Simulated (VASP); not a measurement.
# Zn3CdSe4 (P-43m) in VASP: notebook

The runs below take Zn3CdSe4 through single point, relaxation of cell and atoms, with PBE.

Program: VASP 6.6.1. These are calculated values, not measurements. Logs are shortened: lines on timing, memory, paths and dates and some standing lists are left out, and cuts for length are marked.

**1. The crystal as given**

Symmetry: P-43m, No. 215, cubic system. Conventional cell: a = 5.781 Å, b = 5.781 Å, c = 5.781 Å, α = 90.00°, β = 90.00°, γ = 90.00°. Zn (site symmetry -42m) has 4 Se at 2.47 Å as nearest neighbours. Cd (site symmetry -43m) has 4 Se at 2.62 Å as nearest neighbours. Se (site symmetry 3m) has 3 Zn at 2.47 Å and 1 Cd at 2.62 Å as nearest neighbours.

The cell comes from a database or a generator and needn't be the stable form of this composition.

**2. Single point, PBE**

File INCAR:

```
SYSTEM = Zn3CdSe4
PREC = Accurate
ENCUT = 520
EDIFF = 1E-7
ISMEAR = 0
SIGMA = 0.1
LREAL = .False.
LASPH = .True.
NELM = 100
ALGO = Normal
ISIF = 2
LWAVE = .False.
LCHARG = .False.
GGA = PE
NBANDS = 46
```

File KPOINTS:

```
regular mesh
0
Gamma
  4 4 4
  0 0 0
```

File POSCAR:

```
Zn3CdSe4
1.0
    5.7811255900      0.0000000000      0.0000000000
    0.0000000000      5.7811255900      0.0000000000
    0.0000000000      0.0000000000      5.7811255900
Zn Cd Se
3 1 4
Direct
    0.0000000000      0.5000000000      0.5000000000
    0.5000000000      0.5000000000      0.0000000000
    0.5000000000      0.0000000000      0.5000000000
    0.0000000000      0.0000000000      0.0000000000
    0.7384977200      0.7384977200      0.2615022800
    0.7384977200      0.2615022800      0.7384977200
    0.2615022800      0.7384977200      0.7384977200
    0.2615022800      0.2615022800      0.2615022800
```

Potentials or basis: VASP PAW PBE potentials, release 64 (Zn, Cd, Se).

Started as:

```sh
cat potpaw_PBE.64/Zn/POTCAR potpaw_PBE.64/Cd/POTCAR potpaw_PBE.64/Se/POTCAR > POTCAR
mpirun -np 1 vasp_std > vasp.out
```

OUTCAR:

```text
SYSTEM = Zn3CdSe4
   PREC = Accurate
   ENCUT = 520
   EDIFF = 1E-7
   ISMEAR = 0
   LREAL = .False.
   LASPH = .True.
   NELM = 100
   ISIF = 2
   GGA = PE

 ion  position               nearest neighbor table
   1  0.000  0.500  0.500-   5 2.47   6 2.47   7 2.47   8 2.47
   2  0.500  0.500  0.000-   5 2.47   6 2.47   7 2.47   8 2.47
   3  0.500  0.000  0.500-   5 2.47   6 2.47   7 2.47   8 2.47
   4  0.000  0.000  0.000-   5 2.62   6 2.62   7 2.62   8 2.62
   5  0.738  0.738  0.262-   1 2.47   2 2.47   3 2.47   4 2.62
   6  0.738  0.262  0.738-   1 2.47   2 2.47   3 2.47   4 2.62
   7  0.262  0.738  0.738-   1 2.47   2 2.47   3 2.47   4 2.62
   8  0.262  0.262  0.262-   1 2.47   2 2.47   3 2.47   4 2.62

  LATTYP: Found a simple cubic cell.
 ALAT       =     5.7811255900

  Lattice vectors:

 A1 = (   5.7811255900,   0.0000000000,   0.0000000000)
 A2 = (   0.0000000000,   5.7811255900,   0.0000000000)
 A3 = (   0.0000000000,   0.0000000000,   5.7811255900)

Analysis of symmetry for initial positions (statically):
=====================================================================
 Subroutine PRICEL returns:
 Original cell was already a primitive cell.

 Routine SETGRP: Setting up the symmetry group for a
 simple cubic supercell.

 Subroutine GETGRP returns: Found 24 space group operations
 (whereof 24 operations were pure point group operations)
 out of a pool of 48 trial point group operations.

The static configuration has the point symmetry T_d .

Analysis of symmetry for dynamics (positions and initial velocities):
=====================================================================
 Subroutine PRICEL returns:
 Original cell was already a primitive cell.

 Routine SETGRP: Setting up the symmetry group for a
 simple cubic supercell.

 Subroutine GETGRP returns: Found 24 space group operations
 (whereof 24 operations were pure point group operations)
 out of a pool of 48 trial point group operations.

The dynamic configuration has the point symmetry T_d .

 Subroutine INISYM returns: Found 24 space group operations
 (whereof 24 operations are pure point group operations),
 and found     1 'primitive' translations

----------------------------------------------------------------------------------------

                                     Primitive cell

  volume of cell :     193.2134

  direct lattice vectors                    reciprocal lattice vectors
     5.781125590  0.000000000  0.000000000     0.172976695  0.000000000  0.000000000
     0.000000000  5.781125590  0.000000000     0.000000000  0.172976695  0.000000000
     0.000000000  0.000000000  5.781125590     0.000000000  0.000000000  0.172976695

  length of vectors
     5.781125590  5.781125590  5.781125590     0.172976695  0.172976695  0.172976695

  position of ions in fractional coordinates (direct lattice)
     0.000000000  0.500000000  0.500000000
     0.500000000  0.500000000  0.000000000
     0.500000000  0.000000000  0.500000000
     0.000000000  0.000000000  0.000000000
     0.738497720  0.738497720  0.261502280
     0.738497720  0.261502280  0.738497720
     0.261502280  0.738497720  0.738497720
     0.261502280  0.261502280  0.261502280

  ion indices of the primitive-cell ions
   primitive index   ion index
                 1           1
                 2           2
                 3           3
                 4           4
                 5           5
                 6           6
                 7           7
                 8           8

----------------------------------------------------------------------------------------

 KPOINTS: regular mesh

Automatic generation of k-mesh.
 Grid dimensions read from file:
 generate k-points for:    4    4    4

 Generating k-lattice:

  Cartesian coordinates                     Fractional coordinates (reciprocal lattice)
     0.043244174  0.000000000  0.000000000     0.250000000  0.000000000  0.000000000
     0.000000000  0.043244174  0.000000000     0.000000000  0.250000000  0.000000000
     0.000000000  0.000000000  0.043244174     0.000000000  0.000000000  0.250000000

  Length of vectors
     0.043244174  0.043244174  0.043244174

  Shift w.r.t. Gamma in fractional coordinates (k-lattice)
     0.000000000  0.000000000  0.000000000

 Subroutine IBZKPT returns following result:
 ===========================================

 Found     10 irreducible k-points:

 Following reciprocal coordinates:
            Coordinates               Weight
  0.000000  0.000000  0.000000      1.000000
  0.250000  0.000000  0.000000      6.000000
  0.500000  0.000000  0.000000      3.000000
  0.250000  0.250000  0.000000     12.000000
  0.500000  0.250000  0.000000     12.000000
  0.500000  0.500000  0.000000      3.000000
  0.250000  0.250000  0.250000      8.000000
  0.500000  0.250000  0.250000     12.000000
  0.500000  0.500000  0.250000      6.000000
  0.500000  0.500000  0.500000      1.000000
   k-points           NKPTS =     10   k-points in BZ     NKDIM =     10   number of bands    NBANDS=     46
   number of dos      NEDOS =    301   number of ions     NIONS =      8
   total plane-waves  NPLWV = 110592
   dimension x,y,z NGX =    48 NGY =   48 NGZ =   48
   dimension x,y,z NGXF=    96 NGYF=   96 NGZF=   96
   ions per type =               3   1   4
   NGX,Y,Z   is equivalent  to a cutoff of  13.80, 13.80, 13.80 a.u.
   NGXF,Y,Z  is equivalent  to a cutoff of  27.61, 27.61, 27.61 a.u.
 SYSTEM =  Zn3CdSe4
   PREC   = accura    normal or accurate (medium, high low for compatibility)
   ISTART =      0    job   : 0-new  1-cont  2-samecut
   ICHARG =      2    charge: 1-file 2-atom 10-const
   ISPIN  =      1    spin polarized calculation?
   LNONCOLLINEAR =      F non collinear calculations
   LSORBIT =      F    spin-orbit coupling
   LASPH  =      T    aspherical Exc in radial PAW
   ENCUT  =  520.0 eV  38.22 Ry    6.18 a.u.  10.75 10.75 10.75*2*pi/ulx,y,z
   NELM   =    100;   NELMIN=  2; NELMDL= -5     # of ELM steps
   EDIFF  = 0.1E-06   stopping-criterion for ELM
   LREAL  =      F    real-space projection
   EDIFFG = 0.1E-05   stopping-criterion for IOM
   NSW    =      0    number of steps for IOM
   IBRION =     -1    ionic relax: 0-MD 1-quasi-New 2-CG
   NFREE  =      0    steps in history (QN), initial steepest desc. (CG)
   ISIF   =      2    stress and relaxation
   ISYM   =      2    0-nonsym 1-usesym 2-fastsym
   POTIM  = 0.5000    time-step for ionic-motion
   TEBEG  =    0.0;   TEEND  =   0.0 temperature during run
   PSTRESS=    0.0 pullay stress
   NELECT =      72.0000    total number of electrons
   NUPDOWN=      -1.0000    fix difference up-down
   EMIN   =  10.00;   EMAX   =-10.00  energy-range for DOS
   EFERMI =   0.00;   METHOD = LEGACY
   ISMEAR =     0;   SIGMA  =   0.10  broadening in eV -4-tet -1-fermi 0-gaus
   EFERMI_NEDOS =   21; number of points for ismear=-14 and -15
   IALGO  =     38    algorithm
   IMIX   =      4    mixing-type and parameters
     AMIX     =   0.40;   BMIX     =  1.00
     AMIX_MAG =   1.60;   BMIX_MAG =  1.00
  volume/ion in A,a.u.               =      24.15       162.98
  Fermi-wavevector in a.u.,A,eV,Ry     =   1.178076  2.226241 18.883019  1.387863
  Thomas-Fermi vector in A             =   2.314411
   LORBIT       =      0    0 simple, 1 ext, 2 COOP (PROOUT), +10 PAW based schemes
   GGA     = PE    functional components
   LHFCALC =     F    Hartree Fock is set to
   AEXX    =    0.0000 exact exchange contribution
   IVDW    =     0    specifies the selected vdW correction
   LEPSILON=     F    determine dielectric tensor
   LRPA    =     F    only Hartree local field effects (RPA)
 non-spin polarized calculation
 Gauss-broadening in eV      SIGMA  =   0.10
  energy-cutoff  :      520.00
  volume of cell :      193.21
 maximum number of plane-waves:      5248
 NGX is ok and might be reduce to    48
   NGX = 21   NGY = 21   NGZ = 21

 number of electron      71.9999961 magnetization

 Free energy of the ion-electron system (eV)
  ---------------------------------------------------
  ext. energy  EPLUGINS =         0.00000000
  ---------------------------------------------------
  free energy    TOTEN  =       -23.44344999 eV

  energy without entropy =      -23.44344999  energy(sigma->0) =      -23.44344999

 E-fermi :   1.8276     XC(G=0):  -9.1929

 val. band max:        1.3935161930   @ k =   0.0000   0.0000   0.0000
 cond. band min:       2.4319092986   @ k =   0.0000   0.0000   0.0000
 fundamental gap:      1.0383931055
 Fermi energy:         1.8275911957

 k-point     1 :       0.0000    0.0000    0.0000
  band No.  band energies     occupation
      1     -11.6583      2.00000
      2     -10.7511      2.00000
      3     -10.7511      2.00000
      4     -10.7511      2.00000
      5      -6.2853      2.00000
      6      -6.2853      2.00000
[... 38 lines left out ...]
     45       7.2739      0.00000
     46       7.2739      0.00000

 k-point     2 :       0.2500    0.0000    0.0000
  band No.  band energies     occupation
      1     -11.5442      2.00000
      2     -10.8933      2.00000
      3     -10.7501      2.00000
      4     -10.7501      2.00000
      5      -6.3360      2.00000
      6      -6.2820      2.00000
[... 38 lines left out ...]
     45       7.8930      0.00000
     46       7.8930      0.00000

 k-point     3 :       0.5000    0.0000    0.0000
  band No.  band energies     occupation
      1     -11.3169      2.00000
      2     -11.1485      2.00000
      3     -10.7491      2.00000
      4     -10.7491      2.00000
      5      -6.3769      2.00000
      6      -6.2787      2.00000
[... 38 lines left out ...]
     45       8.1426      0.00000
     46       8.1426      0.00000

 k-point     4 :       0.2500    0.2500    0.0000
  band No.  band energies     occupation
      1     -11.4418      2.00000
      2     -10.8817      2.00000
      3     -10.8613      2.00000
      4     -10.7669      2.00000
      5      -6.3335      2.00000
      6      -6.3083      2.00000
[... 38 lines left out ...]
     45       7.6409      0.00000
     46       8.0639      0.00000

 k-point     5 :       0.5000    0.2500    0.0000
  band No.  band energies     occupation
      1     -11.2392      2.00000
      2     -11.0938      2.00000
      3     -10.8344      2.00000
      4     -10.7981      2.00000
      5      -6.3551      2.00000
      6      -6.3011      2.00000
[... 38 lines left out ...]
     45       7.8682      0.00000
     46       8.0191      0.00000

 k-point     6 :       0.5000    0.5000    0.0000
  band No.  band energies     occupation
      1     -11.0777      2.00000
      2     -11.0036      2.00000
      3     -11.0036      2.00000
      4     -10.8826      2.00000
      5      -6.3195      2.00000
      6      -6.3195      2.00000
[... 38 lines left out ...]
     45       7.9940      0.00000
     46       7.9974      0.00000

 k-point     7 :       0.2500    0.2500    0.2500
  band No.  band energies     occupation
      1     -11.3521      2.00000
      2     -10.8785      2.00000
      3     -10.8785      2.00000
      4     -10.8439      2.00000
      5      -6.3348      2.00000
      6      -6.2951      2.00000
[... 38 lines left out ...]
     45       7.8277      0.00000
     46       7.8277      0.00000

 k-point     8 :       0.5000    0.2500    0.2500
  band No.  band energies     occupation
      1     -11.1762      2.00000
      2     -11.0559      2.00000
      3     -10.8752      2.00000
      4     -10.8470      2.00000
      5      -6.3353      2.00000
      6      -6.3045      2.00000
[... 38 lines left out ...]
     45       8.1781      0.00000
     46       8.3983      0.00000

 k-point     9 :       0.5000    0.5000    0.2500
  band No.  band energies     occupation
      1     -11.0451      2.00000
      2     -10.9984      2.00000
      3     -10.9984      2.00000
      4     -10.9014      2.00000
      5      -6.3019      2.00000
      6      -6.3019      2.00000
[... 38 lines left out ...]
     45       7.8671      0.00000
     46       8.1782      0.00000

 k-point    10 :       0.5000    0.5000    0.5000
  band No.  band energies     occupation
      1     -10.9932      2.00000
      2     -10.9932      2.00000
      3     -10.9932      2.00000
      4     -10.9394      2.00000
      5      -6.2835      2.00000
      6      -6.2835      2.00000
[... 38 lines left out ...]
     45       7.8659      0.00000
     46       7.8660      0.00000

------------------------ aborting loop because EDIFF is reached ----------------------------------------

  FORCE on cell =-STRESS in cart. coord.  units (eV):
  Direction    XX          YY          ZZ          XY          YZ          ZX
  --------------------------------------------------------------------------------------
  -------------------------------------------------------------------------------------
  Total        2.7189178      2.7189178      2.7189178      0.0000000      0.0000000      0.0000000
  in kB       22.5459974     22.5459974     22.5459974      0.0000000      0.0000000      0.0000000
  external PRESSURE =      22.5459974 kB  Pullay stress =       0.0000000 kB

 VOLUME and BASIS-vectors are now :
 -----------------------------------------------------------------------------
  energy-cutoff  :      520.00
  volume of cell :      193.21
      direct lattice vectors                 reciprocal lattice vectors
     5.781125590  0.000000000  0.000000000     0.172976695  0.000000000  0.000000000
     0.000000000  5.781125590  0.000000000     0.000000000  0.172976695  0.000000000
     0.000000000  0.000000000  5.781125590     0.000000000  0.000000000  0.172976695

 POSITION                                       TOTAL-FORCE (eV/Angst)
 -----------------------------------------------------------------------------------
      0.00000      2.89056      2.89056         0.000000     -0.000000      0.000000
      2.89056      2.89056      0.00000         0.000000     -0.000000      0.000000
      2.89056      0.00000      2.89056         0.000000     -0.000000      0.000000
      0.00000      0.00000      0.00000         0.000000      0.000000      0.000000
      4.26935      4.26935      1.51178         0.001221      0.001221     -0.001221
      4.26935      1.51178      4.26935         0.001221     -0.001221      0.001221
      1.51178      4.26935      4.26935        -0.001221      0.001221      0.001221
      1.51178      1.51178      1.51178        -0.001221     -0.001221     -0.001221
 -----------------------------------------------------------------------------------
    total drift:                               -0.000000     -0.000000      0.000000

  FREE ENERGIE OF THE ION-ELECTRON SYSTEM (eV)
  ---------------------------------------------------
  free  energy   TOTEN  =       -23.4434499862 eV

  energy  without entropy=      -23.4434499862  energy(sigma->0) =      -23.44344999
```

Run time: 86 s. Hardware: 1 thread of Intel Xeon Platinum 8488C (Sapphire Rapids), shared host; peak memory 0.37 GiB.

What came out:

* Free energy: -23.4434 eV
* Pressure: 2.3 GPa
* Band gap on the k mesh: 1.04 eV, direct

Forces on the atoms (eV/Å):
```
Zn   0.000  0.000  0.000
Zn   0.000  0.000  0.000
Zn   0.000  0.000  0.000
Cd   0.000  0.000  0.000
Se   0.001  0.001 -0.001
Se   0.001 -0.001  0.001
Se  -0.001  0.001  0.001
Se  -0.001 -0.001 -0.001
```

Levels at points of the mesh, in eV from the valence-band top:
| k point | band 33 | band 34 | band 35 | band 36 | band 37 | band 38 | band 39 | band 40 |
| --- | --- | --- | --- | --- | --- | --- | --- | --- |
| (0.00, 0.00, 0.00) | -2.04 | 0.00 | 0.00 | 0.00 | 1.04 | 3.07 | 3.07 | 3.07 |
| (0.50, 0.00, 0.00) | -1.30 | -1.30 | -0.99 | -0.99 | 3.59 | 3.82 | 4.08 | 4.08 |
| (0.50, 0.50, 0.00) | -1.16 | -0.81 | -0.73 | -0.73 | 3.84 | 3.84 | 4.00 | 4.39 |
| (0.50, 0.50, 0.50) | -0.86 | -0.63 | -0.63 | -0.63 | 2.42 | 2.42 | 2.42 | 2.62 |

[end of part 1 of 2]
